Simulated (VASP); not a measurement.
# NiAgF3 (Pm-3m) in VASP: a series of runs

Runs on NiAgF3. Level: r2SCAN. Tasks: single point.

Program: VASP 6.6.1. These are calculated values, not measurements. Logs are shortened: lines on timing, memory, paths and dates and some standing lists are left out, and cuts for length are marked.

## Step 1: The cell of the first run

Symmetry: Pm-3m, No. 221, cubic system. Conventional cell: a = 4.004 Å, b = 4.004 Å, c = 4.004 Å, α = 90.00°, β = 90.00°, γ = 90.00°. Within 2.7 Å of Ni (site symmetry m-3m) lie 6 F at 2.00 Å. Within 3.7 Å of Ag (site symmetry m-3m) lie 12 F at 2.83 Å and 8 Ni at 3.47 Å. F (site symmetry 4/mmm) has 2 Ni at 2.00 Å within 2.7 Å.

## Step 2: Single point, r2SCAN, collinear spin, ferromagnetic start

Input file POSCAR:

```
NiAgF3
1.0
    4.0039540000      0.0000000000      0.0000000000
    0.0000000000      4.0039540000      0.0000000000
    0.0000000000      0.0000000000      4.0039540000
Ni Ag F
1 1 3
Direct
    0.0000000000      0.0000000000      0.0000000000
    0.5000000000      0.5000000000      0.5000000000
    0.5000000000      0.0000000000      0.0000000000
    0.0000000000      0.5000000000      0.0000000000
    0.0000000000      0.0000000000      0.5000000000
```

Input file INCAR.step1:

```
ALGO     = Normal         # electronic algorithm
EDIFF    = 1E-4           # SCF threshold, eV
ENCUT    = 520            # plane-wave cutoff, eV
GGA      = PE             # functional
ISMEAR   = 0              # smearing method
ISPIN    = 2              # spin polarisation
LASPH    = True           # aspherical terms in the spheres
LCHARG   = False          # write CHGCAR
LMAXMIX  = 4              # l up to which the mixer works
LREAL    = False          # projectors in reciprocal space
LWAVE    = True           # write WAVECAR
MAGMOM   = 2 0 0 0 0      # initial moments
NBANDS   = 33             # bands
NELM     = 150            # most SCF steps
PREC     = Accurate       # precision mode
SIGMA    = 0.1            # smearing width, eV
```

Input file INCAR.step2:

```
ALGO     = Normal         # electronic algorithm
EDIFF    = 1E-6           # SCF threshold, eV
ENCUT    = 520            # plane-wave cutoff, eV
ISIF     = 2              # what is computed and relaxed
ISMEAR   = 0              # smearing method
ISPIN    = 2              # spin polarisation
ISTART   = 1            
LASPH    = True           # aspherical terms in the spheres
LCHARG   = True           # write CHGCAR
LELF     = True           # ELF
LMAXMIX  = 4              # l up to which the mixer works
LMIXTAU  = True         
LORBIT   = 11             # projections on sites
LREAL    = False          # projectors in reciprocal space
LVHAR    = True         
LWAVE    = False          # write WAVECAR
MAGMOM   = 2 0 0 0 0      # initial moments
METAGGA  = R2SCAN         # meta-GGA
NBANDS   = 33             # bands
NELM     = 150            # most SCF steps
PREC     = Accurate       # precision mode
SIGMA    = 0.1            # smearing width, eV
```

Input file KPOINTS:

```
k-points
0
Gamma
  4 4 4
```

Potentials or basis: VASP PAW PBE potentials, release 64 (Ni, Ag, F).

The run is started by

```bash
$ cat potpaw_PBE.64/Ni/POTCAR potpaw_PBE.64/Ag/POTCAR potpaw_PBE.64/F/POTCAR > POTCAR
$ cp INCAR.step1 INCAR
$ mpirun -np 1 vasp_std > vasp.out
$ cp INCAR.step2 INCAR
$ mpirun -np 1 vasp_std > vasp.out
```

OUTCAR:

```text
EDIFF = 1E-6
   ENCUT = 520
   ISIF = 2
   ISMEAR = 0
   ISPIN = 2
   ISTART = 1
   LASPH = True
   LORBIT = 11
   LREAL = False
   METAGGA = R2SCAN
   NELM = 150
   PREC = Accurate

 ion  position               nearest neighbor table
   1  0.000  0.000  0.000-   3 2.00   4 2.00   5 2.00   5 2.00   4 2.00   3 2.00
   2  0.500  0.500  0.500-
   3  0.500  0.000  0.000-   1 2.00   1 2.00
   4  0.000  0.500  0.000-   1 2.00   1 2.00
   5  0.000  0.000  0.500-   1 2.00   1 2.00

  LATTYP: Found a simple cubic cell.
 ALAT       =     4.0039540000

  Lattice vectors:

 A1 = (   4.0039540000,   0.0000000000,   0.0000000000)
 A2 = (   0.0000000000,   4.0039540000,   0.0000000000)
 A3 = (   0.0000000000,   0.0000000000,   4.0039540000)

Analysis of symmetry for initial positions (statically):
=====================================================================
 Subroutine PRICEL returns:
 Original cell was already a primitive cell.

 Routine SETGRP: Setting up the symmetry group for a
 simple cubic supercell.

 Subroutine GETGRP returns: Found 48 space group operations
 (whereof 48 operations were pure point group operations)
 out of a pool of 48 trial point group operations.

The static configuration has the point symmetry O_h .

Analysis of symmetry for dynamics (positions and initial velocities):
=====================================================================
 Subroutine PRICEL returns:
 Original cell was already a primitive cell.

 Routine SETGRP: Setting up the symmetry group for a
 simple cubic supercell.

 Subroutine GETGRP returns: Found 48 space group operations
 (whereof 48 operations were pure point group operations)
 out of a pool of 48 trial point group operations.

The dynamic configuration has the point symmetry O_h .

Analysis of structural, dynamic, and magnetic symmetry:
=====================================================================
 Subroutine PRICEL returns:
 Original cell was already a primitive cell.

 Routine SETGRP: Setting up the symmetry group for a
 simple cubic supercell.

 Subroutine GETGRP returns: Found 48 space group operations
 (whereof 48 operations were pure point group operations)
 out of a pool of 48 trial point group operations.

The overall configuration has the point symmetry O_h .

 Subroutine INISYM returns: Found 48 space group operations
 (whereof 48 operations are pure point group operations),
 and found     1 'primitive' translations

----------------------------------------------------------------------------------------

                                     Primitive cell

  volume of cell :      64.1900

  direct lattice vectors                    reciprocal lattice vectors
     4.003954000  0.000000000  0.000000000     0.249753119  0.000000000  0.000000000
     0.000000000  4.003954000  0.000000000     0.000000000  0.249753119  0.000000000
     0.000000000  0.000000000  4.003954000     0.000000000  0.000000000  0.249753119

  length of vectors
     4.003954000  4.003954000  4.003954000     0.249753119  0.249753119  0.249753119

  position of ions in fractional coordinates (direct lattice)
     0.000000000  0.000000000  0.000000000
     0.500000000  0.500000000  0.500000000
     0.500000000  0.000000000  0.000000000
     0.000000000  0.500000000  0.000000000
     0.000000000  0.000000000  0.500000000

  ion indices of the primitive-cell ions
   primitive index   ion index
                 1           1
                 2           2
                 3           3
                 4           4
                 5           5

----------------------------------------------------------------------------------------

 KPOINTS: k-points

Automatic generation of k-mesh.
 Grid dimensions read from file:
 generate k-points for:    4    4    4

 Generating k-lattice:

  Cartesian coordinates                     Fractional coordinates (reciprocal lattice)
     0.062438280  0.000000000  0.000000000     0.250000000  0.000000000  0.000000000
     0.000000000  0.062438280  0.000000000     0.000000000  0.250000000  0.000000000
     0.000000000  0.000000000  0.062438280     0.000000000  0.000000000  0.250000000

  Length of vectors
     0.062438280  0.062438280  0.062438280

  Shift w.r.t. Gamma in fractional coordinates (k-lattice)
     0.000000000  0.000000000  0.000000000

 Subroutine IBZKPT returns following result:
 ===========================================

 Found     10 irreducible k-points:

 Following reciprocal coordinates:
            Coordinates               Weight
  0.000000  0.000000  0.000000      1.000000
  0.250000  0.000000  0.000000      6.000000
  0.500000  0.000000  0.000000      3.000000
  0.250000  0.250000  0.000000     12.000000
  0.500000  0.250000  0.000000     12.000000
  0.500000  0.500000  0.000000      3.000000
  0.250000  0.250000  0.250000      8.000000
  0.500000  0.250000  0.250000     12.000000
  0.500000  0.500000  0.250000      6.000000
  0.500000  0.500000  0.500000      1.000000
   k-points           NKPTS =     10   k-points in BZ     NKDIM =     10   number of bands    NBANDS=     33
   number of dos      NEDOS =    301   number of ions     NIONS =      5
   total plane-waves  NPLWV =  27000
   dimension x,y,z NGX =    30 NGY =   30 NGZ =   30
   dimension x,y,z NGXF=    60 NGYF=   60 NGZF=   60
   ions per type =               1   1   3
   NGX,Y,Z   is equivalent  to a cutoff of  12.46, 12.46, 12.46 a.u.
   NGXF,Y,Z  is equivalent  to a cutoff of  24.91, 24.91, 24.91 a.u.
 SYSTEM =  unknown system
   PREC   = accura    normal or accurate (medium, high low for compatibility)
   ISTART =      1    job   : 0-new  1-cont  2-samecut
   ICHARG =      0    charge: 1-file 2-atom 10-const
   ISPIN  =      2    spin polarized calculation?
   LNONCOLLINEAR =      F non collinear calculations
   LSORBIT =      F    spin-orbit coupling
   LASPH  =      T    aspherical Exc in radial PAW
   ENCUT  =  520.0 eV  38.22 Ry    6.18 a.u.   7.44  7.44  7.44*2*pi/ulx,y,z
   NELM   =    150;   NELMIN=  2; NELMDL=  0     # of ELM steps
   EDIFF  = 0.1E-05   stopping-criterion for ELM
   LREAL  =      F    real-space projection
   EDIFFG = 0.1E-04   stopping-criterion for IOM
   NSW    =      0    number of steps for IOM
   IBRION =     -1    ionic relax: 0-MD 1-quasi-New 2-CG
   NFREE  =      0    steps in history (QN), initial steepest desc. (CG)
   ISIF   =      2    stress and relaxation
   ISYM   =      2    0-nonsym 1-usesym 2-fastsym
   POTIM  = 0.5000    time-step for ionic-motion
   TEBEG  =    0.0;   TEEND  =   0.0 temperature during run
   PSTRESS=    0.0 pullay stress
   NELECT =      42.0000    total number of electrons
   NUPDOWN=      -1.0000    fix difference up-down
   EMIN   =  10.00;   EMAX   =-10.00  energy-range for DOS
   EFERMI =   0.00;   METHOD = LEGACY
   ISMEAR =     0;   SIGMA  =   0.10  broadening in eV -4-tet -1-fermi 0-gaus
   EFERMI_NEDOS =   21; number of points for ismear=-14 and -15
   IALGO  =     38    algorithm
   IMIX   =      4    mixing-type and parameters
     AMIX     =   0.40;   BMIX     =  1.00
     AMIX_MAG =   1.60;   BMIX_MAG =  1.00
  volume/ion in A,a.u.               =      12.84        86.64
  Fermi-wavevector in a.u.,A,eV,Ry     =   1.421245  2.685763 27.482903  2.019936
  Thomas-Fermi vector in A             =   2.542075
   LORBIT       =     11    0 simple, 1 ext, 2 COOP (PROOUT), +10 PAW based schemes
   METAGGA = R2SCAN    functional components
   LHFCALC =     F    Hartree Fock is set to
   AEXX    =    0.0000 exact exchange contribution
   IVDW    =     0    specifies the selected vdW correction
   LEPSILON=     F    determine dielectric tensor
   LRPA    =     F    only Hartree local field effects (RPA)
 spin polarized calculation
 Gauss-broadening in eV      SIGMA  =   0.10
  energy-cutoff  :      520.00
  volume of cell :       64.19
 maximum number of plane-waves:      1750
 NGX is ok and might be reduce to    30
   NGX = 15   NGY = 15   NGZ = 15

 number of electron      41.9999931 magnetization       1.9999982

 Free energy of the ion-electron system (eV)
  ---------------------------------------------------
  ext. energy  EPLUGINS =         0.00000000
  ---------------------------------------------------
  free energy    TOTEN  =       -51.44859642 eV

  energy without entropy =      -51.44859642  energy(sigma->0) =      -51.44859642

 E-fermi :   2.8428     XC(G=0): -11.0989

 val. band max:        2.2558251975   @ k =   0.5000   0.5000   0.5000
 cond. band min:       3.6743829544   @ k =   0.0000   0.0000   0.0000
 fundamental gap:      1.4185577569
 Fermi energy:         2.8427508434

 spin component 1

 k-point     1 :       0.0000    0.0000    0.0000
  band No.  band energies     occupation
      1     -21.8143      1.00000
      2     -21.1728      1.00000
      3     -21.1728      1.00000
      4      -3.1841      1.00000
      5      -3.1841      1.00000
      6      -3.1841      1.00000
[... 349 lines left out ...]
     32      24.6869      0.00000
     33      24.6968      0.00000
 Fermi energy:         2.8427508434

 spin component 2

 k-point     1 :       0.0000    0.0000    0.0000
  band No.  band energies     occupation
      1     -21.6618      1.00000
      2     -21.0007      1.00000
      3     -21.0007      1.00000
      4      -2.9620      1.00000
      5      -2.9619      1.00000
      6      -2.9618      1.00000
[... 349 lines left out ...]
     32      24.7469      0.00000
     33      24.7469      0.00000

------------------------ aborting loop because EDIFF is reached ----------------------------------------

  FORCE on cell =-STRESS in cart. coord.  units (eV):
  Direction    XX          YY          ZZ          XY          YZ          ZX
  --------------------------------------------------------------------------------------
  -------------------------------------------------------------------------------------
  Total       -1.6451774     -1.6451774     -1.6451774      0.0000000      0.0000000     -0.0000000
  in kB      -41.0635102    -41.0635102    -41.0635102      0.0000000      0.0000000     -0.0000000
  external PRESSURE =     -41.0635102 kB  Pullay stress =       0.0000000 kB

 VOLUME and BASIS-vectors are now :
 -----------------------------------------------------------------------------
  energy-cutoff  :      520.00
  volume of cell :       64.19
      direct lattice vectors                 reciprocal lattice vectors
     4.003954000  0.000000000  0.000000000     0.249753119  0.000000000  0.000000000
     0.000000000  4.003954000  0.000000000     0.000000000  0.249753119  0.000000000
     0.000000000  0.000000000  4.003954000     0.000000000  0.000000000  0.249753119

 POSITION                                       TOTAL-FORCE (eV/Angst)
 -----------------------------------------------------------------------------------
      0.00000      0.00000      0.00000         0.000000      0.000000      0.000000
      2.00198      2.00198      2.00198         0.000000      0.000000      0.000000
      2.00198      0.00000      0.00000         0.000000      0.000000      0.000000
      0.00000      2.00198      0.00000         0.000000      0.000000      0.000000
      0.00000      0.00000      2.00198         0.000000      0.000000      0.000000
 -----------------------------------------------------------------------------------
    total drift:                                0.000000     -0.000000      0.000000

  FREE ENERGIE OF THE ION-ELECTRON SYSTEM (eV)
  ---------------------------------------------------
  free  energy   TOTEN  =       -51.4485964161 eV

  energy  without entropy=      -51.4485964161  energy(sigma->0) =      -51.44859642

 total charge

# of ion       s       p       d       tot
------------------------------------------
    1        0.283   0.379   8.109   8.771
    2        0.078   0.052   9.442   9.572
    3        1.738   4.371   0.000   6.109
    4        1.738   4.371   0.000   6.109
    5        1.738   4.371   0.000   6.109
--------------------------------------------------
tot          5.577  13.543  17.551  36.670

 magnetization (x)

# of ion       s       p       d       tot
------------------------------------------
    1        0.013   0.012   1.779   1.804
    2       -0.001  -0.000  -0.000  -0.001
    3        0.006   0.056   0.000   0.062
    4        0.006   0.056   0.000   0.062
    5        0.006   0.056   0.000   0.062
--------------------------------------------------
tot          0.030   0.181   1.779   1.989
```

Run time: 4.1 min. Hardware: 1 thread of Intel Xeon 8259CL, shared host; peak memory 0.21 GiB.

What came out:

- Free energy: -51.4486 eV
- Pressure: -4.1 GPa
- Band gap on the k mesh: 1.42 eV (least direct gap 2.23 eV)
- Net moment: 2.00 μB per cell
- Site moments: Ni +1.80; Ag -0.00; F +0.06 μB
- Valence electrons inside the program's atomic spheres: Ni 8.77; Ag 9.57; F 6.11

Caveat: the cell stands under tension; the PAW data sets were made with another functional, which shifts forces and pressure a little; a cell with one magnetic atom can't hold antiferromagnetic order, which such compounds often take. A k mesh can miss the band edges.

(Part 1 of 2 ends here.)
